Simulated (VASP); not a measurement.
# HfHgO3 (Pm-3m) in VASP: single point with PBEsol

Aim: the single point of HfHgO3 with PBEsol.

All numbers are computed with VASP 6.6.1; they aren't measurements. Logs are shortened: lines on timing, memory, paths and dates and some standing lists are left out, and cuts for length are marked.

### 1 The cell of the first run

It takes space group Pm-3m (No. 221, cubic). The conventional cell has a = 4.230 Å, b = 4.230 Å, c = 4.230 Å, α = 90.00°, β = 90.00°, γ = 90.00°. Within 2.8 Å of Hf (site symmetry m-3m) lie 6 O at 2.11 Å. Within 3.9 Å of Hg (site symmetry m-3m) lie 12 O at 2.99 Å and 8 Hf at 3.66 Å. Within 2.8 Å of O (site symmetry 4/mmm) lie 2 Hf at 2.11 Å.

### 2 Single point, PBEsol

The input, INCAR:

```
SYSTEM = HfHgO3
PREC = Accurate
ENCUT = 600
EDIFF = 1E-6
ISMEAR = -1
SIGMA = 0.1
LREAL = .FALSE.
LASPH = .TRUE.
NELM = 120
ALGO = Normal
ISIF = 2
LWAVE = .FALSE.
LCHARG = .FALSE.
GGA = PS
NBANDS = 28
GGA_COMPAT = .FALSE.
```

The input, KPOINTS:

```
regular mesh
0
G
  4 4 4
  0 0 0
```

The input, POSCAR:

```
HfHgO3
1.0
    4.2298717406      0.0000000000      0.0000000000
    0.0000000000      4.2298717406      0.0000000000
    0.0000000000      0.0000000000      4.2298717406
Hf Hg O
1 1 3
Direct
    0.5000000000      0.5000000000      0.5000000000
    0.0000000000      0.0000000000      0.0000000000
    0.5000000000      0.5000000000      0.0000000000
    0.5000000000      0.0000000000      0.5000000000
    0.0000000000      0.5000000000      0.5000000000
```

Potentials or basis: VASP PAW PBE potentials, release 64 (Hf_pv, Hg, O).

The run is started by

```
cat potpaw_PBE.64/Hf_pv/POTCAR potpaw_PBE.64/Hg/POTCAR potpaw_PBE.64/O/POTCAR > POTCAR
mpirun -np 1 vasp_std > vasp.out
```

OUTCAR:

```text
SYSTEM = HfHgO3
   PREC = Accurate
   ENCUT = 600
   EDIFF = 1E-6
   ISMEAR = -1
   LREAL = .FALSE.
   LASPH = .TRUE.
   NELM = 120
   ISIF = 2
   GGA = PS

 ion  position               nearest neighbor table
   1  0.500  0.500  0.500-   3 2.11   4 2.11   5 2.11   3 2.11   4 2.11   5 2.11   2 3.66   2 3.66
                             2 3.66   2 3.66   2 3.66   2 3.66   2 3.66   2 3.66
   2  0.000  0.000  0.000-   1 3.66   1 3.66   1 3.66   1 3.66   1 3.66   1 3.66   1 3.66   1 3.66

   3  0.500  0.500  0.000-   1 2.11   1 2.11
   4  0.500  0.000  0.500-   1 2.11   1 2.11
   5  0.000  0.500  0.500-   1 2.11   1 2.11

  LATTYP: Found a simple cubic cell.
 ALAT       =     4.2298717406

  Lattice vectors:

 A1 = (   4.2298717406,   0.0000000000,   0.0000000000)
 A2 = (   0.0000000000,   4.2298717406,   0.0000000000)
 A3 = (   0.0000000000,   0.0000000000,   4.2298717406)

Analysis of symmetry for initial positions (statically):
=====================================================================
 Subroutine PRICEL returns:
 Original cell was already a primitive cell.

 Routine SETGRP: Setting up the symmetry group for a
 simple cubic supercell.

 Subroutine GETGRP returns: Found 48 space group operations
 (whereof 48 operations were pure point group operations)
 out of a pool of 48 trial point group operations.

The static configuration has the point symmetry O_h .

Analysis of symmetry for dynamics (positions and initial velocities):
=====================================================================
 Subroutine PRICEL returns:
 Original cell was already a primitive cell.

 Routine SETGRP: Setting up the symmetry group for a
 simple cubic supercell.

 Subroutine GETGRP returns: Found 48 space group operations
 (whereof 48 operations were pure point group operations)
 out of a pool of 48 trial point group operations.

The dynamic configuration has the point symmetry O_h .

 Subroutine INISYM returns: Found 48 space group operations
 (whereof 48 operations are pure point group operations),
 and found     1 'primitive' translations

----------------------------------------------------------------------------------------

                                     Primitive cell

  volume of cell :      75.6801

  direct lattice vectors                    reciprocal lattice vectors
     4.229871741  0.000000000  0.000000000     0.236413788  0.000000000  0.000000000
     0.000000000  4.229871741  0.000000000     0.000000000  0.236413788  0.000000000
     0.000000000  0.000000000  4.229871741     0.000000000  0.000000000  0.236413788

  length of vectors
     4.229871741  4.229871741  4.229871741     0.236413788  0.236413788  0.236413788

  position of ions in fractional coordinates (direct lattice)
     0.500000000  0.500000000  0.500000000
     0.000000000  0.000000000  0.000000000
     0.500000000  0.500000000  0.000000000
     0.500000000  0.000000000  0.500000000
     0.000000000  0.500000000  0.500000000

  ion indices of the primitive-cell ions
   primitive index   ion index
                 1           1
                 2           2
                 3           3
                 4           4
                 5           5

----------------------------------------------------------------------------------------

 KPOINTS: regular mesh

Automatic generation of k-mesh.
 Grid dimensions read from file:
 generate k-points for:    4    4    4

 Generating k-lattice:

  Cartesian coordinates                     Fractional coordinates (reciprocal lattice)
     0.059103447  0.000000000  0.000000000     0.250000000  0.000000000  0.000000000
     0.000000000  0.059103447  0.000000000     0.000000000  0.250000000  0.000000000
     0.000000000  0.000000000  0.059103447     0.000000000  0.000000000  0.250000000

  Length of vectors
     0.059103447  0.059103447  0.059103447

  Shift w.r.t. Gamma in fractional coordinates (k-lattice)
     0.000000000  0.000000000  0.000000000

 Subroutine IBZKPT returns following result:
 ===========================================

 Found     10 irreducible k-points:

 Following reciprocal coordinates:
            Coordinates               Weight
  0.000000  0.000000  0.000000      1.000000
  0.250000  0.000000  0.000000      6.000000
  0.500000  0.000000  0.000000      3.000000
  0.250000  0.250000  0.000000     12.000000
  0.500000  0.250000  0.000000     12.000000
  0.500000  0.500000  0.000000      3.000000
  0.250000  0.250000  0.250000      8.000000
  0.500000  0.250000  0.250000     12.000000
  0.500000  0.500000  0.250000      6.000000
  0.500000  0.500000  0.500000      1.000000
   k-points           NKPTS =     10   k-points in BZ     NKDIM =     10   number of bands    NBANDS=     28
   number of dos      NEDOS =    301   number of ions     NIONS =      5
   total plane-waves  NPLWV =  46656
   dimension x,y,z NGX =    36 NGY =   36 NGZ =   36
   dimension x,y,z NGXF=    72 NGYF=   72 NGZF=   72
   ions per type =               1   1   3
   NGX,Y,Z   is equivalent  to a cutoff of  14.15, 14.15, 14.15 a.u.
   NGXF,Y,Z  is equivalent  to a cutoff of  28.30, 28.30, 28.30 a.u.
 SYSTEM =  HfHgO3
   PREC   = accura    normal or accurate (medium, high low for compatibility)
   ISTART =      0    job   : 0-new  1-cont  2-samecut
   ICHARG =      2    charge: 1-file 2-atom 10-const
   ISPIN  =      1    spin polarized calculation?
   LNONCOLLINEAR =      F non collinear calculations
   LSORBIT =      F    spin-orbit coupling
   LASPH  =      T    aspherical Exc in radial PAW
   ENCUT  =  600.0 eV  44.10 Ry    6.64 a.u.   8.45  8.45  8.45*2*pi/ulx,y,z
   NELM   =    120;   NELMIN=  2; NELMDL= -5     # of ELM steps
   EDIFF  = 0.1E-05   stopping-criterion for ELM
   LREAL  =      F    real-space projection
   EDIFFG = 0.1E-04   stopping-criterion for IOM
   NSW    =      0    number of steps for IOM
   IBRION =     -1    ionic relax: 0-MD 1-quasi-New 2-CG
   NFREE  =      0    steps in history (QN), initial steepest desc. (CG)
   ISIF   =      2    stress and relaxation
   ISYM   =      2    0-nonsym 1-usesym 2-fastsym
   POTIM  = 0.5000    time-step for ionic-motion
   TEBEG  =    0.0;   TEEND  =   0.0 temperature during run
   PSTRESS=    0.0 pullay stress
   NELECT =      40.0000    total number of electrons
   NUPDOWN=      -1.0000    fix difference up-down
   EMIN   =  10.00;   EMAX   =-10.00  energy-range for DOS
   EFERMI =   0.00;   METHOD = LEGACY
   ISMEAR =    -1;   SIGMA  =   0.10  broadening in eV -4-tet -1-fermi 0-gaus
   EFERMI_NEDOS =   21; number of points for ismear=-14 and -15
   IALGO  =     38    algorithm
   IMIX   =      4    mixing-type and parameters
     AMIX     =   0.40;   BMIX     =  1.00
     AMIX_MAG =   1.60;   BMIX_MAG =  1.00
  volume/ion in A,a.u.               =      15.14       102.14
  Fermi-wavevector in a.u.,A,eV,Ry     =   1.323633  2.501304 23.837471  1.752005
  Thomas-Fermi vector in A             =   2.453227
   LORBIT       =      0    0 simple, 1 ext, 2 COOP (PROOUT), +10 PAW based schemes
   GGA     = PS    functional components
   LHFCALC =     F    Hartree Fock is set to
   AEXX    =    0.0000 exact exchange contribution
   IVDW    =     0    specifies the selected vdW correction
   LEPSILON=     F    determine dielectric tensor
   LRPA    =     F    only Hartree local field effects (RPA)
 non-spin polarized calculation
  energy-cutoff  :      600.00
  volume of cell :       75.68
 maximum number of plane-waves:      2560
 NGX is ok and might be reduce to    36
   NGX = 17   NGY = 17   NGZ = 17

 number of electron      40.0000018 magnetization

 Free energy of the ion-electron system (eV)
  ---------------------------------------------------
  ext. energy  EPLUGINS =         0.00000000
  ---------------------------------------------------
  free energy    TOTEN  =       -36.18995560 eV

  energy without entropy =      -36.13468337  energy(sigma->0) =      -36.16231948

 E-fermi :   1.0657     XC(G=0): -10.7913

 val. band max:        1.0191431397   @ k =   0.5000   0.5000   0.0000
 cond. band min:       1.1507313534   @ k =   0.5000   0.5000   0.2500
 fundamental gap:      0.1315882137
 Fermi energy:         1.0657477245

 k-point     1 :       0.0000    0.0000    0.0000
  band No.  band energies     occupation
      1     -28.1321      2.00000
      2     -28.1321      2.00000
      3     -28.1321      2.00000
      4     -15.7664      2.00000
      5     -15.0876      2.00000
      6     -15.0876      2.00000
[... 20 lines left out ...]
     27      10.1893      0.00000
     28      10.1893      0.00000

 k-point     2 :       0.2500    0.0000    0.0000
  band No.  band energies     occupation
      1     -28.1827      2.00000
      2     -28.1307      2.00000
      3     -28.1307      2.00000
      4     -15.6041      2.00000
      5     -15.0771      2.00000
      6     -14.8504      2.00000
[... 20 lines left out ...]
     27      10.1018      0.00000
     28      10.1022      0.00000

 k-point     3 :       0.5000    0.0000    0.0000
  band No.  band energies     occupation
      1     -28.2323      2.00000
      2     -28.1293      2.00000
      3     -28.1292      2.00000
      4     -15.5035      2.00000
      5     -15.0666      2.00000
      6     -14.5145      2.00000
[... 20 lines left out ...]
     27      10.2144      0.00000
     28      10.2144      0.00000

 k-point     4 :       0.2500    0.2500    0.0000
  band No.  band energies     occupation
      1     -28.1814      2.00000
      2     -28.1808      2.00000
      3     -28.1292      2.00000
      4     -15.4291      2.00000
      5     -14.9021      2.00000
      6     -14.7938      2.00000
[... 20 lines left out ...]
     27       9.5191      0.00000
     28       9.6406      0.00000

 k-point     5 :       0.5000    0.2500    0.0000
  band No.  band energies     occupation
      1     -28.2305      2.00000
      2     -28.1795      2.00000
      3     -28.1278      2.00000
      4     -15.3430      2.00000
      5     -14.8418      2.00000
      6     -14.4954      2.00000
[... 20 lines left out ...]
     27       9.3285      0.00000
     28       9.4304      0.00000

 k-point     6 :       0.5000    0.5000    0.0000
  band No.  band energies     occupation
      1     -28.2287      2.00000
      2     -28.2287      2.00000
      3     -28.1263      2.00000
      4     -15.2843      2.00000
      5     -14.4761      2.00000
      6     -14.4761      2.00000
[... 20 lines left out ...]
     27       8.4951      0.00000
     28       9.2836      0.00000

 k-point     7 :       0.2500    0.2500    0.2500
  band No.  band energies     occupation
      1     -28.1800      2.00000
      2     -28.1793      2.00000
      3     -28.1793      2.00000
      4     -15.1491      2.00000
      5     -14.7868      2.00000
      6     -14.7868      2.00000
[... 20 lines left out ...]
     27       8.6055      0.00000
     28      11.2088      0.00000

 k-point     8 :       0.5000    0.2500    0.2500
  band No.  band energies     occupation
      1     -28.2288      2.00000
      2     -28.1781      2.00000
      3     -28.1778      2.00000
      4     -15.0175      2.00000
      5     -14.7798      2.00000
      6     -14.4842      2.00000
[... 20 lines left out ...]
     27       9.3938      0.00000
     28      11.0471      0.00000

 k-point     9 :       0.5000    0.5000    0.2500
  band No.  band energies     occupation
      1     -28.2271      2.00000
      2     -28.2271      2.00000
      3     -28.1764      2.00000
      4     -14.8972      2.00000
      5     -14.4728      2.00000
      6     -14.4728      2.00000
[... 20 lines left out ...]
     27       8.8596      0.00000
     28      11.1702      0.00000

 k-point    10 :       0.5000    0.5000    0.5000
  band No.  band energies     occupation
      1     -28.2255      2.00000
      2     -28.2255      2.00000
      3     -28.2255      2.00000
      4     -14.4695      2.00000
      5     -14.4695      2.00000
      6     -14.4695      2.00000
[... 20 lines left out ...]
     27       9.0303      0.00000
     28      12.3464      0.00000

------------------------ aborting loop because EDIFF is reached ----------------------------------------

  FORCE on cell =-STRESS in cart. coord.  units (eV):
  Direction    XX          YY          ZZ          XY          YZ          ZX
  --------------------------------------------------------------------------------------
  -------------------------------------------------------------------------------------
  Total       -7.2065338     -7.2065338     -7.2065338     -0.0000000     -0.0000000     -0.0000000
  in kB     -152.5651754   -152.5651754   -152.5651754     -0.0000000     -0.0000000     -0.0000000
  external PRESSURE =    -152.5651754 kB  Pullay stress =       0.0000000 kB

 VOLUME and BASIS-vectors are now :
 -----------------------------------------------------------------------------
  energy-cutoff  :      600.00
  volume of cell :       75.68
      direct lattice vectors                 reciprocal lattice vectors
     4.229871741  0.000000000  0.000000000     0.236413788  0.000000000  0.000000000
     0.000000000  4.229871741  0.000000000     0.000000000  0.236413788  0.000000000
     0.000000000  0.000000000  4.229871741     0.000000000  0.000000000  0.236413788

 POSITION                                       TOTAL-FORCE (eV/Angst)
 -----------------------------------------------------------------------------------
      2.11494      2.11494      2.11494         0.000000      0.000000      0.000000
      0.00000      0.00000      0.00000         0.000000      0.000000      0.000000
      2.11494      2.11494      0.00000         0.000000      0.000000      0.000000
      2.11494      0.00000      2.11494         0.000000      0.000000      0.000000
      0.00000      2.11494      2.11494         0.000000      0.000000      0.000000
 -----------------------------------------------------------------------------------
    total drift:                                0.000000      0.000000      0.000000

  FREE ENERGIE OF THE ION-ELECTRON SYSTEM (eV)
  ---------------------------------------------------
  free  energy   TOTEN  =       -36.1899555993 eV

  energy  without entropy=      -36.1346833672  energy(sigma->0) =      -36.16231948
```

Wall time 35 s (1 thread of Intel Xeon 8481C, shared host); peak memory 0.22 GiB.

Results:

| Property | Result |
| --- | --- |
| Free energy | -36.1900 eV |
| Pressure | -15.3 GPa |
| Band gap on the k mesh | zero (bands 20 and 21 overlap by 0.60 eV) |

Levels at points of the mesh, in eV from the Fermi level:
| k point | band 17 | band 18 | band 19 | band 20 | band 21 | band 22 | band 23 | band 24 |
| --- | --- | --- | --- | --- | --- | --- | --- | --- |
| (0.00, 0.00, 0.00) | -0.95 | -0.95 | -0.65 | -0.65 | -0.65 | 4.07 | 4.07 | 4.07 |
| (0.50, 0.00, 0.00) | -1.57 | -0.87 | -0.58 | -0.58 | 1.54 | 4.04 | 4.48 | 5.74 |
| (0.50, 0.50, 0.00) | -1.56 | -1.56 | -1.31 | -0.05 | 1.10 | 6.00 | 6.00 | 6.29 |
| (0.50, 0.50, 0.50) | -3.83 | -0.96 | -0.11 | -0.11 | -0.11 | 7.27 | 7.27 | 7.27 |

Caveat: the k points lie up to 0.37 Å⁻¹ apart, too coarse for converged energies and pressures of a metal; the PAW data sets were made with another functional, which shifts forces and pressure a little; spin-orbit coupling is left out, which moves the levels of the heavy elements.

The gap in the log of VASP goes by the Fermi energy; the results here count the filled bands.